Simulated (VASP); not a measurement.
# YSiNi4 (Cmmm) in VASP: single point with PBEsol

Aim: the single point of YSiNi4 with PBEsol.

Everything below comes from runs of VASP 6.6.1. Logs are shortened: lines on timing, memory, paths and dates and some standing lists are left out, and cuts for length are marked.

### Step 1. The cell of the first run

Symmetry: Cmmm, No. 65, orthorhombic system. Conventional cell: a = 4.997 Å, b = 8.082 Å, c = 3.901 Å, α = 90.00°, β = 90.00°, γ = 90.00°. Within 3.6 Å of Y (site symmetry mmm) lie 14 Ni at 2.76 to 3.07 Å and 4 Si at 3.17 Å. Si (site symmetry mmm) has 8 Ni at 2.34 to 2.38 Å and 4 Y at 3.17 Å within 3.2 Å. Within 3.1 Å of Ni (site symmetry m2m) lie 2 Si at 2.34 Å and 7 Ni at 2.43 to 2.90 Å and 3 Y at 2.76 to 2.81 Å. Within 3.1 Å of Ni (site symmetry 2/m) lie 2 Si at 2.38 Å and 6 Ni at 2.43 to 2.50 Å and 4 Y at 3.07 Å.

### Step 2. Single point, PBEsol

INCAR reads:

```
SYSTEM = YSiNi4
  PREC = Accurate
  ENCUT = 520
  EDIFF = 1E-7
  ISMEAR = 0
  SIGMA = 0.1
  LREAL = .FALSE.
  LASPH = .TRUE.
  NELM = 100
  ALGO = Fast
  ISIF = 2
  LWAVE = .FALSE.
  LCHARG = .TRUE.
  GGA = PS
  LELF = .TRUE.
  LVHAR = .TRUE.
  NBANDS = 36
```

KPOINTS reads:

```
regular mesh
0
G
  8 8 10
  0 0 0
```

POSCAR reads:

```
YSiNi4
1.0
    2.4982669879     -4.0409053002      0.0000000000
    2.4982669879      4.0409053002      0.0000000000
    0.0000000000      0.0000000000      3.9011313014
Y Si Ni
1 1 4
Direct
    0.0000000000      0.0000000000      0.0000000000
    0.5000000000      0.5000000000      0.5000000000
    0.3408932124      0.6591067876      0.0000000000
    0.6591067876      0.3408932124      0.0000000000
    0.5000000000      0.0000000000      0.5000000000
    0.0000000000      0.5000000000      0.5000000000
```

Potentials or basis: VASP PAW PBE potentials, release 64 (Y_sv, Si, Ni).

Command:

```console
cat potpaw_PBE.64/Y_sv/POTCAR potpaw_PBE.64/Si/POTCAR potpaw_PBE.64/Ni/POTCAR > POTCAR
mpirun -np 1 vasp_std > vasp.out
```

OUTCAR:

```text
SYSTEM = YSiNi4
   PREC = Accurate
   ENCUT = 520
   EDIFF = 1E-7
   ISMEAR = 0
   LREAL = .FALSE.
   LASPH = .TRUE.
   NELM = 100
   ISIF = 2
   GGA = PS

 ion  position               nearest neighbor table
   1  0.000  0.000  0.000-   3 2.76   4 2.76   4 2.81   3 2.81   4 2.81   3 2.81   5 3.07   6 3.07
                             5 3.07   6 3.07   6 3.07   6 3.07   5 3.07   5 3.07   2 3.17   2 3.17
   2  0.500  0.500  0.500-   3 2.34   4 2.34   3 2.34   4 2.34   5 2.38   6 2.38   5 2.38   6 2.38
                             1 3.17   1 3.17   1 3.17   1 3.17
   3  0.341  0.659  0.000-   2 2.34   2 2.34   6 2.43   5 2.43   5 2.43   6 2.43   4 2.57   1 2.76
                             1 2.81   1 2.81   4 2.90   4 2.90
   4  0.659  0.341  0.000-   2 2.34   2 2.34   6 2.43   5 2.43   5 2.43   6 2.43   3 2.57   1 2.76
                             1 2.81   1 2.81   3 2.90   3 2.90
   5  0.500  0.000  0.500-   2 2.38   2 2.38   4 2.43   3 2.43   4 2.43   3 2.43   6 2.50   6 2.50
                             1 3.07   1 3.07   1 3.07   1 3.07
   6  0.000  0.500  0.500-   2 2.38   2 2.38   4 2.43   3 2.43   4 2.43   3 2.43   5 2.50   5 2.50
                             1 3.07   1 3.07   1 3.07   1 3.07

  LATTYP: Found a base centered orthorhombic cell.
 ALAT       =     4.9965339758
 B/A-ratio  =     1.6174833674
 C/A-ratio  =     0.7807674921

  Lattice vectors:

 A1 = (   2.4982669879,  -4.0409053002,   0.0000000000)
 A2 = (   2.4982669879,   4.0409053002,   0.0000000000)
 A3 = (   0.0000000000,   0.0000000000,   3.9011313014)

Analysis of symmetry for initial positions (statically):
=====================================================================
 Subroutine PRICEL returns:
 Original cell was already a primitive cell.

 Routine SETGRP: Setting up the symmetry group for a
 base centered orthorhombic supercell.

 Subroutine GETGRP returns: Found  8 space group operations
 (whereof  8 operations were pure point group operations)
 out of a pool of  8 trial point group operations.

The static configuration has the point symmetry D_2h.

Analysis of symmetry for dynamics (positions and initial velocities):
=====================================================================
 Subroutine PRICEL returns:
 Original cell was already a primitive cell.

 Routine SETGRP: Setting up the symmetry group for a
 base centered orthorhombic supercell.

 Subroutine GETGRP returns: Found  8 space group operations
 (whereof  8 operations were pure point group operations)
 out of a pool of  8 trial point group operations.

The dynamic configuration has the point symmetry D_2h.

 Subroutine INISYM returns: Found  8 space group operations
[... 111 lines left out ...]
   ISIF   =      2    stress and relaxation
   ISYM   =      2    0-nonsym 1-usesym 2-fastsym
   POTIM  = 0.5000    time-step for ionic-motion
   TEBEG  =    0.0;   TEEND  =   0.0 temperature during run
   PSTRESS=    0.0 pullay stress
   NELECT =      55.0000    total number of electrons
   NUPDOWN=      -1.0000    fix difference up-down
   EMIN   =  10.00;   EMAX   =-10.00  energy-range for DOS
   EFERMI =   0.00;   METHOD = LEGACY
   ISMEAR =     0;   SIGMA  =   0.10  broadening in eV -4-tet -1-fermi 0-gaus
   EFERMI_NEDOS =   21; number of points for ismear=-14 and -15
   IALGO  =     68    algorithm
   IMIX   =      4    mixing-type and parameters
     AMIX     =   0.40;   BMIX     =  1.00
     AMIX_MAG =   1.60;   BMIX_MAG =  1.00
  volume/ion in A,a.u.               =      13.13        88.59
  Fermi-wavevector in a.u.,A,eV,Ry     =   1.452389  2.744618 28.700600  2.109435
  Thomas-Fermi vector in A             =   2.569777
   LORBIT       =      0    0 simple, 1 ext, 2 COOP (PROOUT), +10 PAW based schemes
   GGA     = PS    functional components
   LHFCALC =     F    Hartree Fock is set to
   AEXX    =    0.0000 exact exchange contribution
   IVDW    =     0    specifies the selected vdW correction
   LEPSILON=     F    determine dielectric tensor
   LRPA    =     F    only Hartree local field effects (RPA)
 non-spin polarized calculation
 RMM-DIIS sequential band-by-band and
 Gauss-broadening in eV      SIGMA  =   0.10
  energy-cutoff  :      520.00
  volume of cell :       78.77
 maximum number of plane-waves:      2148
   NGX = 17   NGY = 17   NGZ = 15

 number of electron      55.0000018 magnetization

 Free energy of the ion-electron system (eV)
  ---------------------------------------------------
  ext. energy  EPLUGINS =         0.00000000
  ---------------------------------------------------
  free energy    TOTEN  =       -41.01426884 eV

  energy without entropy =      -40.99724410  energy(sigma->0) =      -41.00575647

 E-fermi :   8.3006     XC(G=0): -12.4520

 val. band max:        8.2953881341   @ k =   0.2500   0.0000   0.4000
 cond. band min:       8.3020888163   @ k =  -0.3750   0.1250   0.4000
 fundamental gap:      0.0067006822
 Fermi energy:         8.3005839127

 k-point     1 :       0.0000    0.0000    0.0000
  band No.  band energies     occupation
      1     -33.4957      2.00000
      2     -13.6369      2.00000
      3     -13.5797      2.00000
      4     -13.5561      2.00000
      5      -2.3155      2.00000
      6       3.5093      2.00000
[... 925 lines left out ...]
     35      13.6374      0.00000
     36      14.5406      0.00000

 [... further k-points ...]

------------------------ aborting loop because EDIFF is reached ----------------------------------------

  FORCE on cell =-STRESS in cart. coord.  units (eV):
  Direction    XX          YY          ZZ          XY          YZ          ZX
  --------------------------------------------------------------------------------------
  -------------------------------------------------------------------------------------
  Total        0.0289336     -0.0024741      0.0869457      0.0000000      0.0000000      0.0000000
  in kB        0.5885381     -0.0503253      1.7685638      0.0000000      0.0000000      0.0000000
  external PRESSURE =       0.7689255 kB  Pullay stress =       0.0000000 kB

 VOLUME and BASIS-vectors are now :
 -----------------------------------------------------------------------------
  energy-cutoff  :      520.00
  volume of cell :       78.77
      direct lattice vectors                 reciprocal lattice vectors
     2.498266988 -4.040905300  0.000000000     0.200138737 -0.123734649  0.000000000
     2.498266988  4.040905300  0.000000000     0.200138737  0.123734649  0.000000000
     0.000000000  0.000000000  3.901131301     0.000000000  0.000000000  0.256335899

 POSITION                                       TOTAL-FORCE (eV/Angst)
 -----------------------------------------------------------------------------------
      0.00000      0.00000      0.00000        -0.000000     -0.000000      0.000000
      2.49827      0.00000      1.95057         0.000000      0.000000      0.000000
      2.49827      1.28587      0.00000        -0.000000      0.003571      0.000000
      2.49827     -1.28587      0.00000        -0.000000     -0.003571      0.000000
      1.24913     -2.02045      1.95057        -0.000000      0.000000      0.000000
      1.24913      2.02045      1.95057        -0.000000     -0.000000      0.000000
 -----------------------------------------------------------------------------------
    total drift:                                0.000000      0.000000      0.000000

  FREE ENERGIE OF THE ION-ELECTRON SYSTEM (eV)
  ---------------------------------------------------
  free  energy   TOTEN  =       -41.0142688447 eV

  energy  without entropy=      -40.9972440986  energy(sigma->0) =      -41.00575647
```

Wall time 9 min (1 thread of Intel Xeon Platinum 8559C (Emerald Rapids), shared host); peak memory 0.46 GiB.

Results:

```
Free energy            : -41.0143 eV
Pressure               : 0.1 GPa
Largest force          : 0.004 eV/Å
Band gap on the k mesh : zero (an odd number of electrons rules out a gap without spin polarisation)
```

Forces on the atoms (eV/Å):
```
Y    0.000  0.000  0.000
Si   0.000  0.000  0.000
Ni   0.000  0.004  0.000
Ni   0.000 -0.004  0.000
Ni   0.000  0.000  0.000
Ni   0.000  0.000  0.000
```

Caveat: the PAW data sets were made with another functional, which shifts forces and pressure a little; an odd number of electrons without spin polarisation forces a metal; a magnetic or distorted state may lie lower.
